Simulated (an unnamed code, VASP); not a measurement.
## Cross-check of SrTiO3 (Tausonite) between VASP and the unnamed code

Wanted: the spread between two codes on one cell, functional and k mesh. The structure shown is the end of the unnamed-code relaxation below.

Program: the unnamed code. Level of theory: plane waves, with VASP 6.6.1 beside it; HSE06. Results are calculated unless marked as measured.

### Step 1. Set-up

It takes space group Pm-3m (No. 221, cubic). The conventional cell has a = 3.895 Å, b = 3.895 Å, c = 3.895 Å, α = 90.00°, β = 90.00°, γ = 90.00°. Nearest to Sr lie 12 O at 2.75 Å. Nearest to Ti lie 6 O at 1.95 Å. O has 2 Ti at 1.95 Å and 4 Sr at 2.75 Å nearest. Farther neighbours and most contacts between anions are not listed.

### Step 2. The unnamed code: relaxation, HSE06

The unnamed code runs on its default PAW (the set named soft_2) files.

This run makes the geometry at which the two programs are then compared.

input.yaml

```yaml
crystal:
  lattice:
    - [3.8911368798, 0.0, 0.0]
    - [0.0, 3.8911368798, 0.0]
    - [0.0, 0.0, 3.8911368798]
  atoms:
    - { symbol: Sr, position: [0.5, 0.5, 0.5] }
    - { symbol: Ti, position: [0.0, 0.0, 0.0] }
    - { symbol: O, position: [0.5, 0.0, 0.0] }
    - { symbol: O, position: [0.0, 0.5, 0.0] }
    - { symbol: O, position: [0.0, 0.0, 0.5] }
kpoints:
  mp_grid: { grid: [4, 4, 4] }
hamiltonian:
  xc: hse06
scf:
  occupations: { method: fixed }
output:
  forces: true
  stress: true
  eigenvalues: true
relax:
  adjacent_minimum: "off"
  f_tol: 0.001
  max_steps: 60
  cell: { stress_tol: 0.01 }
```

Launch:

```
$ dft run input.yaml --threads 4 --pin off --max-ram 14336MiB --backend cpu --events-out ev --progress --plain --runs-dir out
```

Numbers of over 12 decimals in the logs are rounded to 6 here.

Log:

```text
Engine: dft, aarch64-unknown-linux-gnu
Pseudopotentials: kind: paw
Pseudopotential: Sr, paw, valence charge 10, recommended cutoff 420 eV (normal), Sr.paw
Pseudopotential: Ti, paw, valence charge 12, recommended cutoff 420 eV (normal), Ti.paw
Pseudopotential: O, paw, valence charge 6, recommended cutoff 420 eV (normal), O.paw
Functional definition: HSE06
  parameter a = 0.25
  parameter omega = 0.11/bohr
  exchange = pbe_x - a*pbe_x_sr(omega) + a*exact_x_sr(omega)
  correlation = pbe_c
davidson cushion auto → on  (no smearing: the cushion is to keep the highest requested band from converging to the state above it; pin scf.eigensolver.cushion to override)
Crystal: 5 atoms, lattice volume = 58.915 Å³
Basis set: ecut = 420 eV, 1189 PW (Γ), exchange–correlation on 54×54×54 points (8 copies of the dense FFT grid, shifted against one another)
Bands: 25, of which v1, the nominal top of the filled ones, is band 20 counted from 1 (19 counted from 0)
Symmetry: 48 space group operations
Space group: Pm-3m (ITA 221), of the structure as read, at distance tolerance 3.9e-5 Å
k-points: 10 of 64
Non-local potential: Sr, projectors of the file, l = 0: 3, l = 1: 2, l = 2: 2
Non-local potential: Ti, projectors of the file, l = 0: 3, l = 1: 2, l = 2: 3, l = 3: 1
Non-local potential: O, projectors of the file, l = 0: 2, l = 1: 2, l = 2: 1
PAW form: soft (Blöchl's): semilocal exchange-correlation on the pseudo side does not see the compensation charge
PAW frozen core: Sr, regenerated for the run's functional, and the local potential with it (the file was generated under x = pbe(κ = 0.804, μ = 0.219515), c = pbe(β = 0.066725))
PAW frozen core: Ti, regenerated for the run's functional, and the local potential with it (the file was generated under x = pbe(κ = 0.804, μ = 0.219515), c = pbe(β = 0.066725))
PAW frozen core: O, regenerated for the run's functional, and the local potential with it (the file was generated under x = pbe(κ = 0.804, μ = 0.219515), c = pbe(β = 0.066725))
PAW one-centre angular grid: Sr, 110 points (default); XC on 64 Gauss nodes
PAW one-centre angular grid: Ti, 590 points (default); XC on 64 Gauss nodes
PAW one-centre angular grid: O, 110 points (default); XC on 96 Gauss nodes
Initial density: superposition of atomic densities (neutral atoms: chi_scale 0, normalization atom), corrected by the library's trained network
Initial wavefunctions: pseudopotential atomic-orbital guess
Functional: x = pbe(κ = 0.804, μ = 0.219515), c = pbe(β = 0.066725), warm-up for x = pbe(κ = 0.804, μ = 0.219515) + 0.25 (exact − pbe) at short range (hse, ω = 0.207870 Å⁻¹), c = pbe(β = 0.066725); HSE06 as pw.x's `hse` composes it (authors' and Libxc's form: `xc: wpbeh`)
SCF iter   1: F=—  HF=-7754.432310 eV  |F-HF|=—  |Δ(HF+E_count)|=         —  Δρ=1.69e-3  dr2=6.45e-4  ethr=1.77e-3  ⟨swp⟩=7.5  Hψ=1124  notcnv=0
preconditioner: auto → none  [insulator: Δε(μ)=1.894 eV  Ē_g=12.327 eV  n_scr=18 (ndim 8)  ℏωp=26.5 eV  f_vac=0.000]
SCF iter   2: F=-7754.433674 eV  HF=-7754.433616 eV  |F-HF|=5.78e-5  |Δ(HF+E_count)|=   1.31e-3  Δρ=8.16e-4  dr2=1.42e-4  ethr=1.61e-6  ⟨swp⟩=6.0  Hψ=1007  notcnv=0  defer=2
SCF 1 stopped early in 2 iterations: F = -7754.433674 eV  dr2 = 1.42e-4
  greatest PAW one-centre occupation: 0.999 electrons in one spin orbital (limit 2), on the Ti atom at site 1 (counted from 0), in its partial waves of l = 0
Initial density: handed on by an earlier stage of this run
Initial wavefunctions: those handed on with the density
Functional: x = pbe(κ = 0.804, μ = 0.219515) + 0.25 (exact − pbe) at short range (hse, ω = 0.207870 Å⁻¹), c = pbe(β = 0.066725); HSE06 as pw.x's `hse` composes it (authors' and Libxc's form: `xc: wpbeh`)
Exchange kernel: α = 0.2500, screened, ω = 0.2079 Å⁻¹, Wigner–Seitz truncation, v(0) = 1032.0947 eV·Å³, q-mesh 4×4×4, nearest image of the exchange supercell L = 15.56 Å, pair-density grid 20×20×20, without the augmentation charges, whose exchange is taken in its separable form by FFT convolution over the k-point mesh (sized by the pseudopotential files, 27×27×27 at the most), smooth part of the exact exchange by density-matrix convolution
Frozen-core exchange: fock
SCF iter   1: F=—  HF=-7756.333764 eV  |F-HF|=—  |Δ(HF+E_count)|=         —  Δρ=2.72e-2  dr2=6.45e-1  ethr=3.55e-6  ⟨swp⟩=8.3  Hψ=1316  notcnv=0
preconditioner: auto → none  [insulator: Δε(μ)=4.152 eV  Ē_g=15.261 eV  n_scr=18 (ndim 8)  ℏωp=26.5 eV  f_vac=0.000]
SCF iter   2: F=—  HF=-7756.258600 eV  |F-HF|=—  |Δ(HF+E_count)|=   7.52e-2  Δρ=2.75e-2  dr2=4.69e-1  ethr=3.55e-6  ⟨swp⟩=7.2  Hψ=1198  notcnv=0  defer=1
SCF iter   3: F=—  HF=-7756.161860 eV  |F-HF|=—  |Δ(HF+E_count)|=   9.67e-2  Δρ=3.96e-3  dr2=1.16e-2  ethr=3.55e-6  ⟨swp⟩=5.8  Hψ=1052  notcnv=0
[...]
SCF iter   5: F=—  HF=-7756.185699 eV  |F-HF|=—  |Δ(HF+E_count)|=   2.56e-8  Δρ=2.59e-6  dr2=1.87e-9  ethr=1.07e-11  ⟨swp⟩=4.8  Hψ=956  notcnv=0  defer=8
SCF iter   6: F=-7756.185699 eV  HF=-7756.185699 eV  |F-HF|=7.28e-12  |Δ(HF+E_count)|=  2.96e-10  Δρ=2.05e-7  dr2=1.37e-10  ethr=4.36e-12  ⟨swp⟩=3.0  Hψ=704  notcnv=0
SCF 12 stopped early in 6 iterations: F = -7756.185699 eV  dr2 = 1.37e-10
hybrid outer 1: dexx = +4.607e-7 eV, tail = 2.81e-9 eV
[...]
Exchange kernel: α = 0.2500, screened, ω = 0.2079 Å⁻¹, Wigner–Seitz truncation, v(0) = 1032.1972 eV·Å³, q-mesh 4×4×4, nearest image of the exchange supercell L = 15.58 Å, pair-density grid 20×20×20, without the augmentation charges, whose exchange is taken in its separable form by FFT convolution over the k-point mesh (sized by the pseudopotential files, 27×27×27 at the most), smooth part of the exact exchange by density-matrix convolution
Frozen-core exchange: fock
iter 1 solved again at ethr=1.00e-12 eV; its pass at ethr=1.00e-1 eV (dr2=3.21e-13 eV) is discarded
SCF iter   1: F=—  HF=-7756.185699 eV  |F-HF|=—  |Δ(HF+E_count)|=         —  Δρ=4.42e-8  dr2=9.24e-13  ethr=1.00e-12  ⟨swp⟩=17.0  Hψ=2058  notcnv=0  reapply=9
preconditioner: auto → none  [insulator: Δε(μ)=4.450 eV  Ē_g=16.506 eV  n_scr=18 (ndim 8)  ℏωp=26.5 eV  f_vac=0.001]
SCF iter   2: F=-7756.185699 eV  HF=-7756.185699 eV  |F-HF|=9.09e-13  |Δ(HF+E_count)|=  1.82e-12  Δρ=2.00e-8  dr2=2.38e-13  ethr=1.00e-12  ⟨swp⟩=2.0  Hψ=550  notcnv=0
SCF 14 converged in 2 iterations: F = -7756.185699 eV  dr2 = 2.38e-13
hybrid outer 1: dexx = +0.000e0 eV, tail = 3.46e-13 eV
Exchange kernel: α = 0.2500, screened, ω = 0.2079 Å⁻¹, Wigner–Seitz truncation, v(0) = 1032.1972 eV·Å³, q-mesh 4×4×4, nearest image of the exchange supercell L = 15.58 Å, pair-density grid 20×20×20, without the augmentation charges, whose exchange is taken in its separable form by FFT convolution over the k-point mesh (sized by the pseudopotential files, 27×27×27 at the most), smooth part of the exact exchange by density-matrix convolution
Frozen-core exchange: fock
SCF iter   1: F=—  HF=-7756.185699 eV  |F-HF|=—  |Δ(HF+E_count)|=         —  Δρ=2.02e-8  dr2=1.75e-13  ethr=1.15e-12 (applied; sched 1.00e-12)  ⟨swp⟩=11.8  Hψ=976  notcnv=0
preconditioner: auto → none  [insulator: Δε(μ)=3.351 eV  Ē_g=14.690 eV  n_scr=18 (ndim 8)  ℏωp=26.5 eV  f_vac=0.001]
SCF iter   2: F=-7756.185699 eV  HF=-7756.185699 eV  |F-HF|=9.09e-13  |Δ(HF+E_count)|=    0.00e0  Δρ=1.28e-8  dr2=1.08e-13  ethr=1.00e-12  ⟨swp⟩=2.0  Hψ=550  notcnv=0
SCF 15 converged in 2 iterations: F = -7756.185699 eV  dr2 = 1.08e-13
  Residual-converged pass: ⟨swp⟩=3.3  Hψ=595  notcnv=0  max |occ|·‖R‖ = 9.7e-9 eV (tolerance 1.0e-8 eV)  dr2=1.18e-13  dr2_onsite=8.05e-15  max |Δocc| = 0.0e0
hybrid outer 2: dexx = +0.000e0 eV, tail = 2.32e-13 eV, Δε = 7.03e-7 eV (about 7.03e-7 eV left of the loop's levels)
the search or the solves at the SCF's close seem to have found levels that the self-consistency loop had missed (the run counts 9). By its estimate they hold under 1e-12 electrons; where the run keeps them, the occupations were computed again with them
relax step   6: F+E_penalty+E_count = -7756.18569882 eV  Δ(F+E_penalty+E_count) = -2.728e-12 eV  max|allowed force component| = 4.786e-30 eV/Å  Δτ_max = 0.0000 Å  P = +0.000 GPa  Ω = 59.086 Å³  stress off target by 4.17e-4 GPa  SCF on the basis re-selected at this cell (its energy is not comparable with the rows above)  (4 SCF iters)
basis re-selected at this cell: Δ(F+E_penalty+E_count) = -2.728e-12 eV, ΔP = +0.000 GPa vs the last step (what re-selecting the basis moved, of the pressure what is left beyond the Pulay correction that the steps carried, after the strain that the cell walked since its last selection, with what the two solves' SCF thresholds leave and, on support functions, any second-order correction that the steps lacked; it is no  [...]
hybrid SCF converged: 2 outer / 4 inner (+0 warm-up), last move |dexx| = 0.00e0 eV, tail = 2.32e-13 eV
Stability not checked: this state was not tested for a lower state beside it, because the functional holds exact exchange (a hybrid, or Hartree-Fock), whose exchange loop this test does not read (fock_operator; see scf.lower_state_search)
Free energy (F): -7756.185699 eV
Frozen-core exchange: fock
Harris-Foulkes:  -7756.185699 eV  (|F-HF|=9.09e-13)
Internal energy: -7756.185699 eV  (E = F + TS)
E sigma→0 (E₀):  -7756.185699 eV
Fermi energy:    9.081633 eV
--- Per-component energies (eV) ---
  E_band       = -286.944938
  E_kinetic    = 1051.329778
  E_local      = -2361.591361  (includes V_loc(G=0)·N_el)
  E_nonlocal   = 340.892145
  E_hartree    = 824.427843
  E_xc         = -398.554020
  E_vxc        = -456.563959  (∫ρ·V_xc dr)
  E_exx        = -121.863982  (= α·E_x^exact, valence–valence)
  E_paw        = -4191.406429  (= ΣΔE_a)
  E_vpaw       = -266.146838  (= ΣTr[D̂ρ^β])
  E_aug_tail   = 0.007572  (compensation charges beyond the density's cutoff)
  E_ewald      = -2898.803313
  E_core_change = -0.623933  (= ΣΔE_core)
  E_smearing   = -0.000000  (= −TS)
  E_closure    = 0.000000  (closes the sum)
  Σ components = -7756.185699   (vs F -7756.185699, Δ=-9.09e-13)
--- Forces (eV/Å), atoms counted from 1 ---
  atom   1  Sr    -0.00000000     0.00000000    -0.00000000
  atom   2  Ti     0.00000000     0.00000000     0.00000000
  atom   3  O     -0.00000000     0.00000000    -0.00000000
  atom   4  O      0.00000000    -0.00000000     0.00000000
  atom   5  O     -0.00000000     0.00000000     0.00000000
  max |Σ_I F_I| component: 6.31e-30 eV/Å
--- Stress (GPa, compression-positive) ---
        0.000417       0.000000       0.000000
        0.000000       0.000417      -0.000000
        0.000000      -0.000000       0.000417
  P = ⅓ Tr σ = 0.0004 GPa (0.004 kbar)
--- Band table (eV; the first three rows and the last of 10) ---
  k-point 0: bands = [... 16 lower, 7.8008, 8.7086, 8.7086, 8.7086, 12.4260, 12.4260, 12.4260, 14.8973, ... 1 higher]
  k-point 1: bands = [... 16 lower, 7.2954, 7.3641, 8.4439, 8.4439, 12.5180, 13.5675, 13.5675, 14.9103, ... 1 higher]
  k-point 2: bands = [... 16 lower, 6.5602, 6.9832, 8.2864, 8.2864, 12.6148, 14.5715, 14.5715, 14.9179, ... 1 higher]
  k-point 9: bands = [... 16 lower, 5.0348, 9.0816, 9.0816, 9.0816, 15.4012, 15.4012, 15.4012, 17.7977, ... 1 higher]
--- Relaxed structure (4 steps of the walk, 4 accepted, 2 SCFs on fresh bases) ---
  F+E_penalty+E_count = -7756.18569882 eV   max|allowed force component| = 4.786e-30 eV/Å   (the final SCF, on the basis selected at the relaxed cell)
  cell:  # Å, volume = 59.0864 Å³
    - [3.894895, 0, 0]
    - [0, 3.894895, 0.0]
    - [0, 0.0, 3.894895]
  atoms:
    - { symbol: Sr, position: [0.5, 0.5, 0.5] }
    - { symbol: Ti, position: [0, 0, 0] }
    - { symbol: O, position: [0.5, 0, 0] }
    - { symbol: O, position: [0, 0.5, 0] }
    - { symbol: O, position: [0, 0, 0.5] }
```

Elapsed: 33 s, on 4 threads of Arm Neoverse V2, shared host; peak memory 0.96 GiB.

(Part 1 of 2 ends here.)

[Lines on the potential files, build, host, timing and source positions are cut from VASP's logs without a mark.]

[Logs are printed without paths, hosts, clocks, repeated set-up lines and the standing remarks that a program may print on its own settings, such as how far it seeks lower states.]

[Hosts, paths, dates, database ids (printed as entryN), source tags and the programs' standing remarks are cut or masked in the printed files.]

[VASP runs that did not converge can be left out without a line of their own.]
